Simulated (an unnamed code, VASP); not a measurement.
## Cross-check of HfO2 between VASP and the unnamed code

Aim: how closely do two programs agree when they are given the same cell, functional and k mesh? The cell is taken from a series of runs on this material, whose earlier steps may have relaxed, scaled, displaced or heated it; both programs get it as it stands.

Main program and level: unnamed code; plane waves, with VASP 6.6.1 beside it; PBEsol.

## (1) Set-up

The structure is tetragonal, space group I4/mmm (No. 139). The conventional cell has a = 3.496 Å, b = 3.496 Å, c = 5.085 Å, α = 90.00°, β = 90.00°, γ = 90.00°. Nearest to O lie 4 Hf at 2.16 Å. Nearest to Hf lie 8 O at 2.16 Å. Farther neighbours and most contacts between anions are not listed.

Coordinates:

```xyz
3
Lattice="0.0000 2.4718 2.5426 2.4718 0.0000 2.5426 2.4718 2.4718 0.0000" Properties=species:S:1:pos:R:3 pbc="T T T"
O     1.2359    1.2359    1.2713
O     3.7077    3.7077    3.8140
Hf    0.0000    0.0000    0.0000
```

## (2) VASP: zone-centre phonons, PBEsol

Second derivatives magnify differences that forces hide, and they need a tight electronic threshold.

Lines of VASP's logs that name or quote its potential files are left out.

File INCAR:

```
SYSTEM = HfO2
PREC = Accurate
ENCUT = 600
EDIFF = 1E-08
NELM = 120
ISMEAR = 0
SIGMA = 0.01
LREAL = .FALSE.
ALGO = Normal
GGA = PS
NBANDS = 17
LASPH = .TRUE.
LORBIT = 11
LWAVE = .FALSE.
LCHARG = .FALSE.
ISIF = 2
IBRION = 8
LEPSILON = .TRUE.
GGA_COMPAT = .FALSE.
EFERMI = MIDGAP
KPAR = 2
```

File POSCAR:

```
HfO2
1.0
    0.0000000000      2.4718093641      2.5426482947
    2.4718093641      0.0000000000      2.5426482947
    2.4718093641      2.4718093641      0.0000000000
O Hf
2 1
Direct
    0.2500000000      0.2500000000      0.2500000000
    0.7500000000      0.7500000000      0.7500000000
    0.0000000000      0.0000000000      0.0000000000
```

File KPOINTS:

```
Automatic mesh
0
Gamma
8 8 8
0 0 0
```

PAW data sets: O and Hf_pv (PBE family, release 64).

Command:

```sh
mpirun -np 2 vasp_std
```

Numbers of over 12 decimals in the logs are rounded to 6 here.

Log:

```text
[banner, memory and clock lines left out]
running    2 mpi-ranks, on    1 nodes
 distrk:  each k-point on    1 cores,    2 groups
 distr:  one band on    1 cores,    1 groups

 POSCAR found type information on POSCAR O Hf
 POSCAR found :  2 types and       3 ions
|                                                                             |
|               ----> ADVICE to this user running VASP <----                  |
|                                                                             |
|     You enforced a specific xc type in the INCAR file but a different       |
|     [... a line on the potential file left out ...]
|     I HOPE YOU KNOW WHAT YOU ARE DOING!                                     |
|                                                                             |

 LDA part: xc-table for (Slater+PW92), standard interpolation
 POSCAR, INCAR and KPOINTS ok, starting setup
 FFT: planning ... GRIDC
 FFT: planning ... GRID_SOFT
 FFT: planning ... GRID
 WAVECAR not read
 entering main loop
       N       E                     dE             d eps       ncg     rms          rms(c)
DAV:   1     0.995201658972E+02    0.99520E+02   -0.13870E+04  2006   0.144E+03
DAV:   2    -0.328468355572E+02   -0.13237E+03   -0.12894E+03  2664   0.317E+02
DAV:   3    -0.367788243108E+02   -0.39320E+01   -0.39229E+01  2318   0.494E+01
DAV:   4    -0.368005602032E+02   -0.21736E-01   -0.21731E-01  2590   0.400E+00
DAV:   5    -0.368006959158E+02   -0.13571E-03   -0.13571E-03  2356   0.290E-01    0.543E+01
DAV:   6    -0.317608512438E+02    0.50398E+01   -0.20056E+01  2055   0.326E+01    0.454E+01
DAV:   7    -0.316484870144E+02    0.11236E+00   -0.65058E-01  2309   0.701E+00    0.295E+01
DAV:   8    -0.316200243993E+02    0.28463E-01   -0.18210E-01  2081   0.419E+00    0.734E+00
DAV:   9    -0.316068979835E+02    0.13126E-01   -0.41010E-02  2104   0.177E+00    0.242E+00
DAV:  10    -0.316067465082E+02    0.15148E-03   -0.28014E-03  2343   0.420E-01    0.998E-02
DAV:  11    -0.316067429548E+02    0.35534E-05   -0.14489E-04  2439   0.104E-01    0.140E-01
DAV:  12    -0.316067462899E+02   -0.33351E-05   -0.20855E-05  2195   0.340E-02    0.316E-02
DAV:  13    -0.316067467042E+02   -0.41432E-06   -0.71261E-07  2504   0.732E-03    0.684E-03
DAV:  14    -0.316067467730E+02   -0.68790E-07   -0.38006E-08  2314   0.156E-03    0.422E-04
DAV:  15    -0.316067467703E+02    0.26675E-08   -0.57684E-09  1495   0.578E-04
   1 F= -.31606747E+02 E0= -.31606747E+02  d E =0.000000E+00
 Linear response reoptimize wavefunctions to high precision
DAV:   1    -0.316067467692E+02    0.11364E-08   -0.40355E-10  1302   0.169E-04
DAV:   2    -0.316067467692E+02   -0.26375E-10   -0.23646E-11  1058   0.413E-05
 Linear response G [H, r] |phi>, progress :
  Direction:   1
       N       E                     dE             d eps       ncg     rms
RMM:   1    -0.913609640430E+02   -0.91361E+02    0.72807E+02  2948   0.189E+02
RMM:   2    -0.900533609669E+02    0.13076E+01   -0.18167E+01  3224   0.290E+01
RMM:   3    -0.900809649416E+02   -0.27604E-01   -0.85937E-01  3998   0.389E+00
RMM:   4    -0.900879935070E+02   -0.70286E-02   -0.58244E-02  4105   0.843E-01
RMM:   5    -0.900886840829E+02   -0.69058E-03   -0.41110E-03  4157   0.191E-01
RMM:   6    -0.900887146372E+02   -0.30554E-04   -0.31238E-04  4120   0.460E-02
RMM:   7    -0.900887168129E+02   -0.21756E-05    0.95312E-06  4117   0.123E-02
RMM:   8    -0.900887138153E+02    0.29976E-05    0.32917E-04  3749   0.328E-03
RMM:   9    -0.900887162538E+02   -0.24385E-05    0.30603E-04  3488   0.126E-03
RMM:  10    -0.900887165391E+02   -0.28529E-06    0.11166E-04  3270   0.685E-04
RMM:  11    -0.900887160092E+02    0.52987E-06    0.49415E-05  2838   0.520E-04
RMM:  12    -0.900887170342E+02   -0.10251E-05    0.31296E-06  2516   0.476E-04
RMM:  13    -0.900887166971E+02    0.33711E-06    0.24445E-05  2418   0.463E-04
RMM:  14    -0.900887173711E+02   -0.67399E-06   -0.21618E-05  2340   0.455E-04
RMM:  15    -0.900887174564E+02   -0.85301E-07    0.19646E-05  2295   0.456E-04
 Linear response G [H, r] |phi>, progress :
  Direction:   2
       N       E                     dE             d eps       ncg     rms
RMM:   1    -0.888384497182E+02   -0.88838E+02    0.70251E+02  2957   0.186E+02
RMM:   2    -0.883463915034E+02    0.49206E+00   -0.16854E+01  3217   0.280E+01
RMM:   3    -0.883638578502E+02   -0.17466E-01   -0.76843E-01  3978   0.380E+00
RMM:   4    -0.883680472854E+02   -0.41894E-02   -0.52330E-02  4070   0.835E-01
RMM:   5    -0.883685413744E+02   -0.49409E-03   -0.53918E-03  4162   0.207E-01
RMM:   6    -0.883685728229E+02   -0.31449E-04   -0.43904E-04  4089   0.494E-02
RMM:   7    -0.883685746704E+02   -0.18475E-05   -0.24751E-05  4088   0.128E-02
RMM:   8    -0.883685749334E+02   -0.26303E-06    0.51459E-06  3723   0.352E-03
[...]
RMM:  10    -0.385398442503E+00   -0.63641E-06   -0.17031E-07  5336   0.180E-04    0.798E-05
RMM:  11    -0.385398640894E+00   -0.19839E-06   -0.24471E-08  3860   0.681E-05    0.255E-05
RMM:  12    -0.385398618716E+00    0.22178E-07    0.22304E-09  2498   0.479E-05    0.119E-05
RMM:  13    -0.385398571726E+00    0.46989E-07    0.23114E-08  2000   0.471E-05    0.140E-06
 change of polarisation eV/A/(eV/A) component  1 :     0.729     0.006    -0.006
[...]
Linear response progress:
  Degree of freedom:   1/  4
       N       E                     dE             d eps       ncg     rms          rms(c)
RMM:   1    -0.374877161026E+00   -0.37488E+00    0.22845E-01 11037   0.379E+00
RMM:   2    -0.363045232961E+00    0.11832E-01   -0.11091E-02  7904   0.700E-01    0.739E-01
RMM:   3    -0.364442824420E+00   -0.13976E-02   -0.85601E-04  7530   0.183E-01    0.446E-01
RMM:   4    -0.366710053307E+00   -0.22672E-02   -0.72148E-04  7564   0.178E-01    0.465E-02
RMM:   5    -0.366454164173E+00    0.25589E-03   -0.35143E-05  8545   0.352E-02    0.282E-02
RMM:   6    -0.366419383299E+00    0.34781E-04   -0.15915E-06  9260   0.636E-03    0.259E-02
RMM:   7    -0.366414559049E+00    0.48243E-05   -0.95450E-08  9116   0.162E-03    0.133E-02
RMM:   8    -0.366413593158E+00    0.96589E-06   -0.74563E-08  8868   0.241E-03    0.727E-03
RMM:   9    -0.366416116299E+00   -0.25231E-05   -0.46702E-09  9085   0.374E-04    0.235E-03
RMM:  10    -0.366416612613E+00   -0.49631E-06   -0.28991E-09  9747   0.109E-04    0.506E-04
RMM:  11    -0.366416398010E+00    0.21460E-06    0.15152E-08  9808   0.534E-05    0.623E-04
RMM:  12    -0.366416370730E+00    0.27279E-07   -0.16810E-08 10094   0.261E-05    0.930E-05
RMM:  13    -0.366416371124E+00   -0.39347E-09   -0.20112E-08  9695   0.167E-05    0.126E-05
 first order change of Fermi-energy  -0.92619E-04
 force on displaced ion       1 direction 1 : -13.140  -0.000  -0.000
 Born effective charge ion    1 direction 1 :  -2.736   0.000   0.000
 Linear response progress:
  Degree of freedom:   2/  4
       N       E                     dE             d eps       ncg     rms          rms(c)
RMM:   1    -0.375179746989E+00   -0.37518E+00    0.22970E-01  6877   0.380E+00
RMM:   2    -0.362940720579E+00    0.12239E-01   -0.11635E-02  5029   0.711E-01    0.771E-01
RMM:   3    -0.364302386927E+00   -0.13617E-02   -0.91438E-04  4738   0.190E-01    0.463E-01
RMM:   4    -0.366567990924E+00   -0.22656E-02   -0.77962E-04  4773   0.185E-01    0.493E-02
RMM:   5    -0.366310170038E+00    0.25782E-03   -0.36274E-05  5437   0.359E-02    0.287E-02
RMM:   6    -0.366270102264E+00    0.40068E-04   -0.15914E-06  5771   0.632E-03    0.259E-02
RMM:   7    -0.366264114153E+00    0.59881E-05   -0.10370E-07  5671   0.174E-03    0.125E-02
RMM:   8    -0.366260276210E+00    0.38379E-05   -0.61160E-08  5552   0.216E-03    0.569E-03
RMM:   9    -0.366262685835E+00   -0.24096E-05   -0.48804E-09  5675   0.341E-04    0.175E-03
RMM:  10    -0.366263007250E+00   -0.32141E-06   -0.25900E-09  6083   0.101E-04    0.548E-04
RMM:  11    -0.366262811673E+00    0.19558E-06    0.10408E-08  6139   0.500E-05    0.468E-04
RMM:  12    -0.366262808836E+00    0.28363E-08   -0.11358E-08  6217   0.276E-05    0.904E-05
 first order change of Fermi-energy   0.10937E-03
 force on displaced ion       1 direction 3 :   0.000   0.000 -11.373
 Born effective charge ion    1 direction 3 :   0.000   0.000  -2.836
 Linear response progress:
  Degree of freedom:   3/  4
       N       E                     dE             d eps       ncg     rms          rms(c)
RMM:   1    -0.232770487801E+00   -0.23277E+00    0.22238E+00  3973   0.966E+00
RMM:   2    -0.225032906451E+00    0.77376E-02   -0.28648E-02  4867   0.115E+00    0.846E-01
RMM:   3    -0.224195210466E+00    0.83770E-03   -0.99590E-04  5862   0.156E-01    0.447E-01
RMM:   4    -0.223513963418E+00    0.68125E-03   -0.11645E-04  6312   0.663E-02    0.196E-01
RMM:   5    -0.223139735956E+00    0.37423E-03   -0.20424E-05  6371   0.328E-02    0.203E-02
RMM:   6    -0.223152662370E+00   -0.12926E-04   -0.27730E-06  6581   0.963E-03    0.164E-02
RMM:   7    -0.223155004958E+00   -0.23426E-05   -0.47447E-07  7064   0.231E-03    0.116E-02
RMM:   8    -0.223150618336E+00    0.43866E-05   -0.54141E-06  6196   0.114E-03    0.789E-04
RMM:   9    -0.223150133531E+00    0.48481E-06   -0.34844E-06  7288   0.387E-04    0.341E-04
RMM:  10    -0.223150545360E+00   -0.41183E-06   -0.18967E-06  6669   0.156E-04    0.362E-05
RMM:  11    -0.223150587706E+00   -0.42346E-07   -0.91240E-07  7101   0.720E-05    0.640E-05
RMM:  12    -0.223150604664E+00   -0.16958E-07   -0.53729E-07  7081   0.428E-05    0.191E-05
RMM:  13    -0.223150613230E+00   -0.85662E-08   -0.28815E-07  6685   0.308E-05    0.301E-05
RMM:  14    -0.223150615566E+00   -0.23359E-08   -0.14777E-07  5492   0.255E-05    0.969E-06
RMM:  15    -0.223150616650E+00   -0.10842E-08   -0.73068E-08  4856   0.233E-05    0.269E-07
 first order change of Fermi-energy   0.97951E-04
 force on displaced ion       3 direction 1 :  -7.048   0.000   0.000
 Born effective charge ion    3 direction 1 :   5.471   0.000   0.000
 Linear response progress:
  Degree of freedom:   4/  4
       N       E                     dE             d eps       ncg     rms          rms(c)
RMM:   1    -0.232602097609E+00   -0.23260E+00    0.22568E+00  2520   0.966E+00
RMM:   2    -0.224684205997E+00    0.79179E-02   -0.28762E-02  3021   0.116E+00    0.893E-01
RMM:   3    -0.223815041789E+00    0.86916E-03   -0.99542E-04  3594   0.158E-01    0.481E-01
RMM:   4    -0.223104361185E+00    0.71068E-03   -0.11897E-04  3834   0.695E-02    0.202E-01
RMM:   5    -0.222744792248E+00    0.35957E-03   -0.19546E-05  3906   0.318E-02    0.200E-02
RMM:   6    -0.222760823699E+00   -0.16031E-04   -0.29393E-06  3976   0.992E-03    0.165E-02
RMM:   7    -0.222763181218E+00   -0.23575E-05   -0.68131E-07  4350   0.244E-03    0.119E-02
RMM:   8    -0.222759067159E+00    0.41141E-05   -0.24692E-06  3814   0.110E-03    0.396E-04
RMM:   9    -0.222758561209E+00    0.50595E-06   -0.23230E-06  4424   0.378E-04    0.182E-04
RMM:  10    -0.222758895022E+00   -0.33381E-06   -0.19089E-06  4091   0.149E-04    0.226E-05
RMM:  11    -0.222758964023E+00   -0.69001E-07   -0.91937E-07  4319   0.715E-05    0.554E-05
RMM:  12    -0.222758985044E+00   -0.21021E-07   -0.52914E-07  4313   0.429E-05    0.256E-05
RMM:  13    -0.222758993342E+00   -0.82971E-08   -0.27364E-07  3957   0.306E-05    0.387E-05
RMM:  14    -0.222758997953E+00   -0.46115E-08   -0.16399E-07  3235   0.250E-05    0.148E-05
RMM:  15    -0.222759000261E+00   -0.23081E-08   -0.10288E-07  2876   0.226E-05    0.422E-07
RMM:  16    -0.222759000402E+00   -0.14099E-09   -0.68797E-08  2690   0.214E-05    0.193E-06
 first order change of Fermi-energy  -0.10402E-03
 force on displaced ion       3 direction 3 :   0.000   0.000  -6.852
 Born effective charge ion    3 direction 3 :   0.000   0.000   5.671
 Born effective charges drift removed
 Linear response finished
```

(Part 1 of 2 ends here.)

[Lines on the potential files, build, host, timing and source positions are cut from VASP's logs without a mark.]

[Logs are printed without paths, hosts, clocks, repeated set-up lines and the standing remarks that a program may print on its own settings, such as how far it seeks lower states.]

[Hosts, paths, dates, database ids (printed as entryN), source tags and the programs' standing remarks are cut or masked in the printed files.]

[VASP runs that did not converge can be left out without a line of their own.]
